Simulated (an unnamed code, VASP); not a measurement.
## La2O3 (partly crystallised La2O3): VASP beside the unnamed code

Aim: how closely do two programs agree when they are given the same cell, functional and k mesh? Of the first pair: The structure shown is the start of the unnamed-code relaxation below; VASP solves that cell, so the two are compared at the walk's first step.

Program: the unnamed code. Level of theory: plane waves, with VASP 6.6.1 beside it; PBE. Results are calculated unless marked as measured.

### 1. Set-up

The cell holds 105 atoms: 42 La and 63 O. Cell: a = 12.283 Å, b = 12.283 Å, c = 12.283 Å, α = 90.0°, β = 90.0°, γ = 90.0°. As first built, before any earlier steps moved the atoms or strained the cell (in the runner's words): 105 atoms (42 Nd, 63 O) placed at random at 7.01 g/cm^3, melted at 5000 K for 10 ps at fixed volume with the Morse and Coulomb pair potential with partial charges (Pedone, Malavasi, Menziani, Cormack and Segre, J. Phys. Chem. B 110, 11780 (2006)). Quenched from 5000 K to 300 K at 50 K/ps and fixed volume, held 10 ps at zero pressure, then minimised at fixed cell. Then Nd was replaced by La and the cell scaled by 1.023 (the potential has no terms for the new elements, so the cell is a start for a DFT relaxation).

### 2. The unnamed code: relaxation, PBE

The unnamed code runs on its default PAW (the set named soft_2) files.

The two programs are compared at the cell with which this relaxation starts, whose forces are those of its first step.

Contents of input.yaml:

```yaml
crystal:
  lattice:
    - [12.28313, 0.0, 0.0]
    - [0.0, 12.28313, 0.0]
    - [0.0, 0.0, 12.28313]
  atoms:
    - { symbol: La, position: [0.55206, 0.56953, 0.7089] }
    - { symbol: La, position: [0.84879, 0.22627, 0.63424] }
    - { symbol: La, position: [0.07113, 0.74762, 0.98795] }
    - { symbol: La, position: [0.59525, 0.82786, 0.5998] }
    - { symbol: La, position: [0.56842, 0.00745, 0.85954] }
    - { symbol: La, position: [0.84827, 0.9752, 0.726] }
    - { symbol: La, position: [0.11091, 0.1988, 0.47044] }
    - { symbol: La, position: [0.36367, 0.28919, 0.28144] }
    - { symbol: La, position: [0.56868, 0.66066, 0.00141] }
    - { symbol: La, position: [0.83214, 0.92914, 0.08257] }
    - { symbol: La, position: [0.58819, 0.32953, 0.46846] }
    - { symbol: La, position: [0.5763, 0.81978, 0.26572] }
    - { symbol: La, position: [0.32829, 0.10488, 0.69857] }
    - { symbol: La, position: [0.10177, 0.93346, 0.57374] }
    - { symbol: La, position: [0.30934, 0.5641, 0.9104] }
    - { symbol: La, position: [0.0961, 0.7568, 0.28316] }
    - { symbol: La, position: [0.07667, 0.02217, 0.9107] }
    - { symbol: La, position: [0.07651, 0.46991, 0.10027] }
    - { symbol: La, position: [0.3607, 0.58164, 0.19982] }
    - { symbol: La, position: [0.85534, 0.01603, 0.39431] }
    - { symbol: La, position: [0.82228, 0.20844, 0.00805] }
    - { symbol: La, position: [0.84037, 0.46281, 0.90559] }
    - { symbol: La, position: [0.84224, 0.48925, 0.59635] }
    - { symbol: La, position: [0.61399, 0.39886, 0.1197] }
    - { symbol: La, position: [0.33208, 0.81955, 0.76365] }
    - { symbol: La, position: [0.32571, 0.38124, 0.61273] }
    - { symbol: La, position: [0.61628, 0.57404, 0.38054] }
    - { symbol: La, position: [0.8623, 0.31399, 0.31693] }
    - { symbol: La, position: [0.59944, 0.10952, 0.1891] }
    - { symbol: La, position: [0.85614, 0.75499, 0.49704] }
[... 69 atom lines left out ...]
    - { symbol: O, position: [0.99158, 0.86828, 0.41303] }
    - { symbol: O, position: [0.69187, 0.32471, 0.92764] }
    - { symbol: O, position: [0.73094, 0.97114, 0.24912] }
    - { symbol: O, position: [0.69378, 0.12034, 0.7175] }
    - { symbol: O, position: [0.19847, 0.4162, 0.9056] }
    - { symbol: O, position: [0.21093, 0.78088, 0.58314] }
kpoints:
  mp_grid: { grid: [1, 1, 1] }
hamiltonian:
  xc: pbe
scf:
  occupations: { method: fixed }
output:
  forces: true
relax:
  f_tol: 0.05
  max_steps: 150
  cell: {}
```

Launch:

```bash
> dft run input.yaml --threads 4 --pin off --max-ram 8192MiB --backend cpu --events-out ev --progress --plain --runs-dir out
```

Numbers of over 12 decimals in the logs are rounded to 6 here.

The log of the run:

```text
Engine: dft, x86_64-unknown-linux-gnu
Pseudopotentials: kind: paw
Pseudopotential: La, paw, valence charge 11, recommended cutoff 420 eV (normal), La.paw
Pseudopotential: O, paw, valence charge 6, recommended cutoff 420 eV (normal), O.paw
Functional definition: PBE
  parameter kappa = 0.804
  parameter beta = 0.066725
  exchange = pbe_x(kappa = kappa, mu = beta*pi^2/3)
  correlation = pbe_c(beta = beta)
Crystal: 105 atoms, lattice volume = 1853.221 Å³
Basis set: ecut = 420 eV, 36257 PW (Γ), exchange–correlation on 180×180×180 points (8 copies of the dense FFT grid, shifted against one another)
Bands: 525, of which v1, the nominal top of the filled ones, is band 420 counted from 1 (419 counted from 0)
Symmetry: 1 space group operations
Space group: P1 (ITA 1), of the structure as read, at distance tolerance 1.2e-4 Å
k-points: 1
Non-local potential: La, projectors of the file, l = 0: 3, l = 1: 2, l = 2: 2, l = 3: 3
Non-local potential: O, projectors of the file, l = 0: 2, l = 1: 2, l = 2: 1
PAW form: soft (Blöchl's): semilocal exchange-correlation on the pseudo side does not see the compensation charge
PAW one-centre angular grid: La, 590 points (default); XC on 64 Gauss nodes
PAW one-centre angular grid: O, 110 points (default); XC on 64 Gauss nodes
Initial density: superposition of atomic densities (neutral atoms: chi_scale 0, normalization atom), corrected by the library's trained network
Initial wavefunctions: pseudopotential atomic-orbital guess
Functional: x = pbe(κ = 0.804, μ = 0.219515), c = pbe(β = 0.066725)
SCF iter   1: F=—  HF=-298441.218575 eV  |F-HF|=—  |Δ(HF+E_count)|=         —  Δρ=2.93e-3  dr2=2.37e-1  ethr=1.77e-3  ⟨swp⟩=4.0  Hψ=1914  notcnv=0  defer=101
preconditioner: auto → Resta (q_TF=auto, 2.391 Å⁻¹)  ε∞=4.8  [insulator: Δε(μ)=2.896 eV  Ē_g=12.185 eV  n_scr=436 (ndim 8)  ℏωp=23.7 eV  f_vac=0.034  ε∞_Penn≈4.8]
SCF iter   2: F=—  HF=-298441.212809 eV  |F-HF|=—  |Δ(HF+E_count)|=   5.77e-3  Δρ=1.66e-3  dr2=4.78e-2  ethr=2.82e-5  ⟨swp⟩=3.0  Hψ=753  notcnv=0  defer=103
SCF iter   3: F=—  HF=-298441.216445 eV  |F-HF|=—  |Δ(HF+E_count)|=   3.64e-3  Δρ=7.62e-4  dr2=1.43e-2  ethr=5.68e-6  ⟨swp⟩=3.0  Hψ=847  notcnv=0  defer=103
SCF iter   4: F=—  HF=-298441.218525 eV  |F-HF|=—  |Δ(HF+E_count)|=   2.08e-3  Δρ=1.99e-4  dr2=8.25e-4  ethr=1.71e-6  ⟨swp⟩=3.0  Hψ=849  notcnv=0  defer=103
SCF iter   5: F=—  HF=-298441.218802 eV  |F-HF|=—  |Δ(HF+E_count)|=   2.77e-4  Δρ=1.30e-4  dr2=3.01e-4  ethr=9.82e-8  ⟨swp⟩=2.0  Hψ=781  notcnv=0  defer=103
SCF iter   6: F=—  HF=-298441.218779 eV  |F-HF|=—  |Δ(HF+E_count)|=   2.27e-5  Δρ=5.10e-5  dr2=4.69e-5  ethr=3.58e-8  ⟨swp⟩=3.0  Hψ=801  notcnv=0  defer=103
SCF iter   7: F=—  HF=-298441.223024 eV  |F-HF|=—  |Δ(HF+E_count)|=   4.25e-3  Δρ=1.34e-5  dr2=4.54e-6  ethr=5.58e-9  ⟨swp⟩=2.0  Hψ=881  notcnv=0  defer=103
SCF iter   8: F=—  HF=-298441.223028 eV  |F-HF|=—  |Δ(HF+E_count)|=   3.76e-6  Δρ=1.27e-5  dr2=2.84e-6  ethr=5.41e-10  ⟨swp⟩=3.0  Hψ=805  notcnv=0  defer=103
SCF iter   9: F=—  HF=-298441.223028 eV  |F-HF|=—  |Δ(HF+E_count)|=   1.36e-7  Δρ=2.38e-6  dr2=1.50e-7  ethr=3.38e-10  ⟨swp⟩=3.0  Hψ=802  notcnv=0  defer=103
SCF iter  10: F=-298441.223028 eV  HF=-298441.223028 eV  |F-HF|=6.29e-9  |Δ(HF+E_count)|=   1.76e-7  Δρ=1.16e-6  dr2=3.06e-8  ethr=1.19e-11  ⟨swp⟩=5.0  Hψ=1467  notcnv=0
SCF 1 converged in 10 iterations: F = -298441.223028 eV  dr2 = 3.06e-8
  greatest PAW one-centre occupation: 0.973 electrons in one spin orbital (limit 2), on the La atom at site 7 (counted from 0), in its partial waves of l = 0
relax step   1: F+E_penalty+E_count = -298441.22302808 eV  Δ(F+E_penalty+E_count) = +0.000e0 eV  max|allowed force component| = 8.909e-1 eV/Å  Δτ_max = 0.0000 Å  P = -0.019 GPa  Ω = 1853.221 Å³  (10 SCF iters, dr2 threshold 1.00e-7 eV, accepted)
Crystal: 105 atoms, lattice volume = 1851.454 Å³
Basis set: ecut = 420 eV, 36197 PW (Γ), exchange–correlation on 180×180×180 points (8 copies of the dense FFT grid, shifted against one another)
Initial density: handed on by an earlier stage of this run
Initial wavefunctions: those handed on with the density
iter 1 solved again at ethr=1.38e-4 eV; its pass at ethr=3.10e-3 eV (dr2=1.16e0 eV) is discarded
SCF iter   1: F=—  HF=-298444.217083 eV  |F-HF|=—  |Δ(HF+E_count)|=         —  Δρ=8.11e-3  dr2=1.16e0  ethr=1.38e-4  ⟨swp⟩=2.0  Hψ=2337  notcnv=0  defer=102
preconditioner: auto → Resta (q_TF=auto, 2.392 Å⁻¹)  ε∞=4.7  [insulator: Δε(μ)=2.843 eV  Ē_g=12.276 eV  n_scr=436 (ndim 8)  ℏωp=23.7 eV  f_vac=0.033  ε∞_Penn≈4.7]
SCF iter   2: F=—  HF=-298444.011697 eV  |F-HF|=—  |Δ(HF+E_count)|=   2.05e-1  Δρ=4.07e-3  dr2=2.69e-1  ethr=1.38e-4  ⟨swp⟩=4.0  Hψ=623  notcnv=0  defer=103
SCF iter   3: F=—  HF=-298443.992738 eV  |F-HF|=—  |Δ(HF+E_count)|=   1.90e-2  Δρ=2.59e-3  dr2=1.15e-1  ethr=3.21e-5  ⟨swp⟩=4.0  Hψ=1185  notcnv=0  defer=103
[...]
- [0.269154, 12.741970, -0.538228]
    - [-0.042254, -0.538228, 12.439405]
  atoms:
    - { symbol: La, position: [0.542925, 0.574592, 0.714007] }
    - { symbol: La, position: [0.849907, 0.232021, 0.628708] }
    - { symbol: La, position: [0.074124, 0.722601, 0.982322] }
    - { symbol: La, position: [0.578458, 0.836048, 0.585041] }
    - { symbol: La, position: [0.567562, 0.011613, 0.856536] }
    - { symbol: La, position: [0.838979, 0.985430, 0.704261] }
    - { symbol: La, position: [0.118492, 0.199138, 0.470378] }
    - { symbol: La, position: [0.358210, 0.298256, 0.289718] }
    - { symbol: La, position: [0.585765, 0.650410, 0.00854666] }
    - { symbol: La, position: [0.839235, 0.925198, 0.079516] }
    - { symbol: La, position: [0.577332, 0.348691, 0.474540] }
    - { symbol: La, position: [0.588488, 0.835594, 0.272269] }
    - { symbol: La, position: [0.326203, 0.102155, 0.692530] }
    - { symbol: La, position: [0.110567, 0.924747, 0.578046] }
    - { symbol: La, position: [0.315147, 0.538227, 0.915943] }
    - { symbol: La, position: [0.107479, 0.752256, 0.275686] }
    - { symbol: La, position: [0.079233, 0.00408338, 0.907960] }
    - { symbol: La, position: [0.081529, 0.457315, 0.102128] }
    - { symbol: La, position: [0.387528, 0.607954, 0.212504] }
    - { symbol: La, position: [0.869423, 0.014786, 0.393656] }
    - { symbol: La, position: [0.822211, 0.198377, -0.00912885] }
    - { symbol: La, position: [0.835100, 0.469381, 0.900841] }
    - { symbol: La, position: [0.837840, 0.493354, 0.602069] }
    - { symbol: La, position: [0.606497, 0.403282, 0.125280] }
[...]
- { symbol: La, position: [0.092663, 0.184904, 0.170625] }
    - { symbol: La, position: [0.332404, 0.258925, 0.993978] }
    - { symbol: La, position: [0.590358, 0.091293, 0.523976] }
    - { symbol: La, position: [0.335287, 0.648473, 0.506485] }
    - { symbol: La, position: [0.837982, 0.646723, 0.163413] }
    - { symbol: La, position: [0.089234, 0.486476, 0.401546] }
    - { symbol: La, position: [0.801074, 0.743819, 0.828867] }
    - { symbol: La, position: [0.078110, 0.656029, 0.675024] }
    - { symbol: O, position: [0.687587, 0.597055, 0.841057] }
    - { symbol: O, position: [0.490254, 0.991245, 0.666160] }
    - { symbol: O, position: [0.960392, 0.576890, 1.011083] }
    - { symbol: O, position: [0.210164, 0.619586, 0.085984] }
    - { symbol: O, position: [0.435906, 0.911788, 0.912256] }
    - { symbol: O, position: [0.472779, 0.707624, 0.387571] }
    - { symbol: O, position: [1.001476, 0.588287, 0.256473] }
    - { symbol: O, position: [0.201507, 0.977563, 0.747472] }
    - { symbol: O, position: [0.195781, 0.863531, -0.037632] }
    - { symbol: O, position: [0.199313, 0.534764, 0.577514] }
    - { symbol: O, position: [0.016823, 0.352944, 0.251817] }
    - { symbol: O, position: [0.230788, 0.342196, 0.441297] }
    - { symbol: O, position: [0.445012, 0.170186, 0.844616] }
    - { symbol: O, position: [0.429701, 0.436024, 0.774485] }
    - { symbol: O, position: [0.954998, 0.830674, 0.654739] }
    - { symbol: O, position: [0.963589, 0.335071, 0.989928] }
    - { symbol: O, position: [0.442452, 0.661665, 0.867586] }
    - { symbol: O, position: [0.451755, 0.727931, 0.652397] }
    - { symbol: O, position: [0.737871, 0.435915, 0.423911] }
    - { symbol: O, position: [0.940080, 0.124420, 0.821309] }
    - { symbol: O, position: [0.965146, 0.595426, 0.515201] }
    - { symbol: O, position: [0.460749, 0.494849, 0.544925] }
    - { symbol: O, position: [0.194497, 0.248457, 0.669966] }
    - { symbol: O, position: [0.450869, 0.500848, 0.050231] }
[...]
- { symbol: O, position: [0.746883, 0.731909, 0.338398] }
    - { symbol: O, position: [0.181834, 0.149683, 0.978905] }
    - { symbol: O, position: [1.002979, 0.858631, 0.414103] }
    - { symbol: O, position: [0.694112, 0.323019, 0.924898] }
    - { symbol: O, position: [0.732992, 0.972682, 0.247449] }
    - { symbol: O, position: [0.697861, 0.136702, 0.697740] }
    - { symbol: O, position: [0.201625, 0.388328, 0.925872] }
    - { symbol: O, position: [0.211871, 0.770474, 0.608419] }
```

Elapsed: 5.5 min, on 4 threads of AMD EPYC 9R14 (Zen 4), shared host; peak memory 3.3 GiB.

### 3. VASP: single point, PBE, start cell, pair 1

The same cell, functional and mesh now go to VASP, with its own data sets.

Lines of VASP's logs that name or quote its potential files are left out.

Contents of INCAR:

```
SYSTEM = La2O3
PREC = Accurate
ENCUT = 520
EDIFF = 1E-06
NELM = 200
ISMEAR = 0
SIGMA = 0.01
LREAL = Auto
ALGO = Normal
GGA = PE
NBANDS = 496
LASPH = .TRUE.
LORBIT = 11
LWAVE = .FALSE.
LCHARG = .FALSE.
ISIF = 2
GGA_COMPAT = .FALSE.
EFERMI = MIDGAP
LMAXMIX = 6
NCORE = 2
```

Contents of POSCAR:

```
La2O3
1.0
   12.2831300000      0.0000000000      0.0000000000
    0.0000000000     12.2831300000      0.0000000000
    0.0000000000      0.0000000000     12.2831300000
La O
42 63
Direct
    0.5520579852      0.5695291021      0.7088991161
    0.8487901699      0.2262696886      0.6342438776
    0.0711300784      0.7476188887      0.9879485115
    0.5952473026      0.8278590229      0.5997982599
    0.5684218925      0.0074492414      0.8595366165
    0.8482691301      0.9751993181      0.7260038769
    0.1109082131      0.1988011199      0.4704419802
    0.3636695207      0.2891933896      0.2814429221
    0.5686824124      0.6606622253      0.0014084358
    0.8321413190      0.9291361404      0.0825685310
    0.5881888411      0.3295332704      0.4684636571
    0.5763026199      0.8197829055      0.2657221734
    0.3282876596      0.1048836901      0.6985678732
    0.1017737336      0.9334591427      0.5737381270
    0.3093429769      0.5640988901      0.9104031301
    0.0960992841      0.7568022157      0.2831607253
    0.0766661266      0.0221686166      0.9106962151
    0.0765114429      0.4699127991      0.1002676028
    0.3606979654      0.5816432782      0.1998187758
    0.8553438741      0.0160301161      0.3943131759
    0.8222822684      0.2084403568      0.0080516937
    0.8403721201      0.4628136314      0.9055916529
    0.8422364658      0.4892482616      0.5963463710
    0.6139884541      0.3988559919      0.1197007603
    0.3320814809      0.8195468093      0.7636490048
    0.3257068842      0.3812383326      0.6127265607
    0.6162761446      0.5740393532      0.3805381853
    0.8622964993      0.3139916292      0.3169306195
    0.5994400450      0.1095160598      0.1890967530
    0.8561417163      0.7549867176      0.4970394354
[... 69 atom lines left out ...]
    0.9915795078      0.8682803162      0.4130299036
    0.6918676266      0.3247136520      0.9276381509
    0.7309374728      0.9711368356      0.2491221700
    0.6937808197      0.1203439189      0.7174962733
    0.1984673288      0.4161968488      0.9055997942
    0.2109315785      0.7808840255      0.5831412677
```

Contents of KPOINTS:

```
Automatic mesh
0
Gamma
1 1 1
0 0 0
```

The projector-augmented-wave data sets are La and O (PBE family, release 64).

Launch:

```bash
> mpirun -np 8 vasp_gam
```

The log of the run:

```text
[banner, memory and clock lines left out]
running    8 mpi-ranks, on    1 nodes
[...]
LDA part: xc-table for (Slater+PW92), standard interpolation
 POSCAR, INCAR and KPOINTS ok, starting setup
[...]
entering main loop
       N       E                     dE             d eps       ncg     rms          rms(c)
DAV:   1     0.181612814782E+05    0.18161E+05   -0.29716E+05  1000   0.310E+03
DAV:   2     0.887525172316E+04   -0.92860E+04   -0.87281E+04  1120   0.807E+02
DAV:   3     0.334175825769E+04   -0.55335E+04   -0.53300E+04  1320   0.405E+02
DAV:   4     0.174606185177E+03   -0.31672E+04   -0.31033E+04  1752   0.285E+02
[...]
DAV:  22    -0.866129030000E+03   -0.41958E-05   -0.17229E-05  1152   0.124E-02    0.661E-03
DAV:  23    -0.866129034271E+03   -0.42710E-05   -0.95652E-06  1112   0.778E-03    0.278E-03
DAV:  24    -0.866129034062E+03    0.20843E-06   -0.25262E-06   840   0.672E-03
   1 F= -.86612903E+03 E0= -.86612903E+03  d E =0.000000E+00
```

OUTCAR, selected parts (step 3):

```text
  Total      -36.9162331     45.0009388    -18.3059170     12.8026347    -29.5540060     -0.9427117
  in kB      -31.9154386     38.9049634    -15.8261372     11.0683476    -25.5505230     -0.8150088
  external PRESSURE =      -2.9455375 kB  Pullay stress =       0.0000000 kB

 POSITION                                       TOTAL-FORCE (eV/Angst)
 -----------------------------------------------------------------------------------
      6.78100      6.99560      8.70750        -0.162789     -0.246534     -0.091818
     10.42580      2.77930      7.79050        -0.208755     -0.285440      0.390724
      0.87370      9.18310     12.13510         0.064478     -0.304992     -0.265353
      7.31150     10.16870      7.36740         0.179388     -0.327720      0.007080
      6.98200      0.09150     10.55780        -0.019422     -0.250625      0.134760
     10.41940     11.97850      8.91760        -0.257682     -0.166480     -0.017635
      1.36230      2.44190      5.77850         0.311190      0.039730      0.002462
      4.46700      3.55220      3.45700        -0.072039      0.326984      0.302191
      6.98520      8.11500      0.01730         0.268995      0.250964     -0.032648
     10.22130     11.41270      1.01420        -0.267024     -0.338440      0.193759
      7.22480      4.04770      5.75420        -0.000435      0.140226      0.188858
[...]
5.50940      8.30440     10.47490        -0.272598     -0.060235     -0.582008
      5.51510      8.83800      7.72040        -0.147802     -0.025282      0.583366
[...]
-----------------------------------------------------------------------------------
    total drift:                               -0.006380      0.014023     -0.017021

  FREE ENERGIE OF THE ION-ELECTRON SYSTEM (eV)
  ---------------------------------------------------
  free  energy   TOTEN  =      -866.1290340622 eV

  energy  without entropy=     -866.1290340622  energy(sigma->0) =     -866.12903406

[... 3 further parts left out ...]
[key lines of the parts left out:]
E-fermi :   6.9655
```

The run ends at a pressure of -0.29 GPa, with forces up to 0.93 eV/Å.

### 4. Comparison

Known differences besides the potentials themselves: fixed occupations in the unnamed code, narrow Gaussian smearing in VASP; the cutoff is 420 eV in the unnamed code and 520 eV in VASP (PREC = Accurate, projectors in real space). Total energies have different zeros and are not compared.

Forces on 10 of the 105 atoms, those with the largest forces and the largest differences (eV/Å; atoms numbered as in POSCAR):

```
atom         unnamed x, y, z            VASP x, y, z
La16    -0.341, 0.635, 0.164    -0.340, 0.637, 0.163
La17    0.307, 0.097, -0.546    0.310, 0.093, -0.535
La31   0.200, -0.147, -0.622   0.203, -0.150, -0.622
La34   -0.568, -0.087, 0.573   -0.572, -0.089, 0.565
La41   -0.261, 0.116, -0.891   -0.259, 0.114, -0.888
 O54   -0.652, -0.016, 0.123   -0.650, -0.022, 0.126
 O59  -0.267, -0.058, -0.591  -0.273, -0.060, -0.582
 O65   0.253, -0.117, -0.361   0.260, -0.112, -0.357
 O81    -0.341, 0.035, 0.583    -0.339, 0.032, 0.574
 O85   -0.240, -0.577, 0.396   -0.244, -0.576, 0.397
```

The forces differ by 3.6 meV/Å r.m.s., which is 1.4 % of the r.m.s. force of 0.253 eV/Å (both taken over all components).

### 5. The unnamed code: relaxation, PBE

This run makes the geometry at which the two programs are then compared. The cell compared in this pair holds 1881.55 Å³, against 1853.22 Å³ for the pair before.

The structure compared here is the end of the unnamed-code relaxation.

This is the run of step 2 again, met here at its other cell.

(Continued in part 2 of 2.)

[Lines on the potential files, build, host, timing and source positions are cut from VASP's logs without a mark.]

[Logs are printed without paths, hosts, clocks, repeated set-up lines and the standing remarks that a program may print on its own settings, such as how far it seeks lower states.]

[Hosts, paths, dates, database ids (printed as entryN), source tags and the programs' standing remarks are cut or masked in the printed files.]

[VASP runs that did not converge can be left out without a line of their own.]
